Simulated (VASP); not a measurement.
Energy against volume of bcc Cr, in the two-atom cell meant for AFM order (final moments not given). Computed with AM05 GGA, VASP's PBE PAW potentials (set 64) (plane waves; VASP).

| V (Å³/atom) | E (eV/atom) |
|---|---|
| 10.416 | -9.96359 |
| 10.749 | -9.99474 |
| 11.081 | -10.00508 |
| 11.414 | -9.99746 |
| 11.746 | -9.97457 |

Fit a third-order Birch-Murnaghan equation of state.

```json
{
  "volume_per_atom": "11.10 Å^3/atom",
  "bulk_modulus": "285 GPa",
  "pressure_derivative_of_the_bulk_modulus": "4.12",
  "lattice_constant_a": "2.810 Å"
}
```

Measured: a 2.877 Å at 0 K (computed value off by -2.3 %), as given by H. Levämäki et al., Physical Review B (2014), arXiv:1402.3671 [corrected for temperature and zero-point phonon effects].

The cell was relaxed first, which changed the volume by -7 %. The moments of Cr shrink on compression, so at this small volume they may have vanished, and the values shouldn't be read as those of a well-developed antiferromagnet.
